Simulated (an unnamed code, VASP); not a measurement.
# Cross-check of Te7Pd20 (R-3) between VASP and the unnamed code, part 3 of 3

Aim: how closely do two programs agree when they are given the same cell, functional and k mesh? Of the first pair: The structure shown is the start of the unnamed-code relaxation below; VASP solves that cell, so the two are compared at the walk's first step.

VASP 6.6.1 and the unnamed code.

So far. Step 3 (VASP: single point, PBEsol, start cell, pair 1): The run ends at a pressure of -4.77 GPa, with forces up to 0.026 eV/Å.

**6. VASP: single point, PBEsol, relaxed cell, pair 2**

Level of this step: PBEsol; plane waves and PAW (Te, Pd) (VASP).

The same cell, functional, mesh and smearing now go to VASP, with its own data sets.

The input, INCAR:

```
SYSTEM = Te7Pd20
PREC = Accurate
ENCUT = 500
EDIFF = 1E-06
NELM = 120
ISMEAR = -1
SIGMA = 0.05
LREAL = .FALSE.
ALGO = Normal
GGA = PS
NBANDS = 140
LASPH = .TRUE.
LORBIT = 11
LWAVE = .FALSE.
LCHARG = .FALSE.
ISIF = 2
GGA_COMPAT = .FALSE.
KPAR = 4
```

The input, POSCAR:

```
Te7Pd20
1.0
    5.9104933397      3.4124249207      3.7175289068
   -5.9104933397      3.4124249207      3.7175289068
    0.0000000000     -6.8248498414      3.7175289068
Te Pd
7 20
Direct
    0.0000000000      0.0000000000      0.0000000000
    0.8818551390      0.4548856522      0.7219657318
    0.7219657318      0.8818551390      0.4548856522
    0.4548856522      0.7219657318      0.8818551390
    0.1181448610      0.5451143478      0.2780342682
    0.2780342682      0.1181448610      0.5451143478
    0.5451143478      0.2780342682      0.1181448610
    0.3791496557      0.3791496557      0.3791496557
    0.6208503443      0.6208503443      0.6208503443
    0.3318087783      0.0082276494      0.2206460016
    0.2206460016      0.3318087783      0.0082276494
    0.0082276494      0.2206460016      0.3318087783
    0.6681912217      0.9917723506      0.7793539984
    0.7793539984      0.6681912217      0.9917723506
    0.9917723506      0.7793539984      0.6681912217
    0.1437660762      0.6835169104      0.9879050190
    0.9879050190      0.1437660762      0.6835169104
    0.6835169104      0.9879050190      0.1437660762
    0.8562339238      0.3164830896      0.0120949810
    0.0120949810      0.8562339238      0.3164830896
    0.3164830896      0.0120949810      0.8562339238
    0.6783224218      0.2209001334      0.4596423043
    0.4596423043      0.6783224218      0.2209001334
    0.2209001334      0.4596423043      0.6783224218
    0.3216775782      0.7790998666      0.5403576957
    0.5403576957      0.3216775782      0.7790998666
    0.7790998666      0.5403576957      0.3216775782
```

The input, KPOINTS:

```
Automatic mesh
0
Gamma
5 5 5
0 0 0
```

Potentials, in the order of the species: Te and Pd (PBE family, release 64).

Command:

```
$ mpirun -np 4 vasp_std
```

Log:

```text
[banner, memory and clock lines left out]
running    4 mpi-ranks, on    1 nodes
[...]
[... a notice as in an earlier step ...]

 [... a notice as in an earlier step ...]

 LDA part: xc-table for (Slater+PW92), standard interpolation
 POSCAR, INCAR and KPOINTS ok, starting setup
[...]
entering main loop
       N       E                     dE             d eps       ncg     rms          rms(c)
DAV:   1     0.160890964024E+04    0.16089E+04   -0.11378E+05  6440   0.159E+03
DAV:   2    -0.618778432331E+02   -0.16708E+04   -0.16026E+04  6796   0.356E+02
DAV:   3    -0.153545942952E+03   -0.91668E+02   -0.87636E+02  7416   0.766E+01
DAV:   4    -0.155952007613E+03   -0.24061E+01   -0.23862E+01  7080   0.125E+01
[...]
DAV:  14    -0.152244109871E+03    0.10269E-04   -0.12866E-04  7364   0.712E-02    0.324E-02
DAV:  15    -0.152244103653E+03    0.62178E-05   -0.40581E-05  7172   0.421E-02    0.225E-02
DAV:  16    -0.152244102993E+03    0.65971E-06   -0.34010E-06  4876   0.112E-02
   1 F= -.15224410E+03 E0= -.15219076E+03  d E =-.106691E+00
```

From OUTCAR (step 6):

```text
  Total        0.0161167      0.0161167      0.0168776      0.0000002     -0.0000000      0.0000000
  in kB        0.0573977      0.0573977      0.0601074      0.0000007     -0.0000000      0.0000000
  external PRESSURE =       0.0583009 kB  Pullay stress =       0.0000000 kB

 POSITION                                       TOTAL-FORCE (eV/Angst)
 -----------------------------------------------------------------------------------
      0.00000      0.00000      0.00000        -0.000000      0.000000      0.000000
      2.52360     -0.36578      7.65330         0.001874      0.003100     -0.002212
     -0.94503      2.36839      7.65330        -0.003622      0.000073     -0.002212
     -1.57858     -2.00261      7.65330         0.001748     -0.003173     -0.002212
     -2.52360      0.36578      3.49929        -0.001874     -0.003100      0.002212
      0.94503     -2.36839      3.49929         0.003622     -0.000073      0.002212
      1.57858      2.00261      3.49929        -0.001748      0.003173      0.002212
      0.00000      0.00000      4.22850        -0.000000      0.000000     -0.005032
      0.00000      0.00000      6.92409        -0.000000      0.000000      0.005032
      1.91252     -0.34553      2.08435         0.003160     -0.002444      0.001311
     -0.65703      1.82906      2.08435         0.000537      0.003958      0.001311
     -1.25550     -1.48353      2.08435        -0.003696     -0.001514      0.001311
     -1.91252      0.34553      9.06823        -0.003160      0.002444     -0.001311
      0.65703     -1.82906      9.06823        -0.000537     -0.003958     -0.001311
[...]
-----------------------------------------------------------------------------------
    total drift:                               -0.000000      0.000000     -0.000000

  FREE ENERGIE OF THE ION-ELECTRON SYSTEM (eV)
  ---------------------------------------------------
  free  energy   TOTEN  =      -152.2441029931 eV

  energy  without entropy=     -152.1374118674  energy(sigma->0) =     -152.19075743

[... 1 part as in an earlier step ...]

[... 2 further parts left out ...]
[key lines of the parts left out:]
E-fermi :  10.6768
```

The run ends at a pressure of 0.01 GPa, with forces up to 0.0060 eV/Å.

**7. Differences**

What differs besides the data sets and the points named for the pairs above, as far as they apply: the data sets hold 472 valence electrons in the unnamed code (on its default PAW (the set named soft_2) files) and 242 in VASP; the cutoff is 420 eV in the unnamed code and 500 eV in VASP; the unnamed code's pressure holds a Pulay correction, VASP's none. Total energies have different zeros and are not compared.

Compared:

| quantity | unnamed code | VASP | difference |
| --- | --- | --- | --- |
| pressure (GPa) | 0.00 | 0.01 | -0.01 |

The largest component of a force difference here is 5 meV/Å.

**8. Results**

```
r.m.s. force difference (single point, PBEsol, start cell, pair 1)  : 1.7 meV/Å
difference in pressure (single point, PBEsol, relaxed cell, pair 2) : -0.0090 GPa
```

What this shows: The r.m.s. force difference is 1.7 meV/Å (single point, PBEsol, start cell, pair 1), within the 12 meV/Å picked in this series as the mark of a large difference. The data sets hold unlike numbers of valence electrons (472 in the unnamed code and 242 in VASP), so part of the differences may come from the potentials. Such differences can come from data sets, numerical settings and the points named under the comparisons, not from the functional's error against experiment.

[Lines on the potential files, build, host, timing and source positions are cut from VASP's logs without a mark.]

[Logs are printed without paths, hosts, clocks, repeated set-up lines and the standing remarks that a program may print on its own settings, such as how far it seeks lower states.]

[Hosts, paths, dates, database ids (printed as entryN), source tags and the programs' standing remarks are cut or masked in the printed files.]

[VASP runs that did not converge can be left out without a line of their own.]
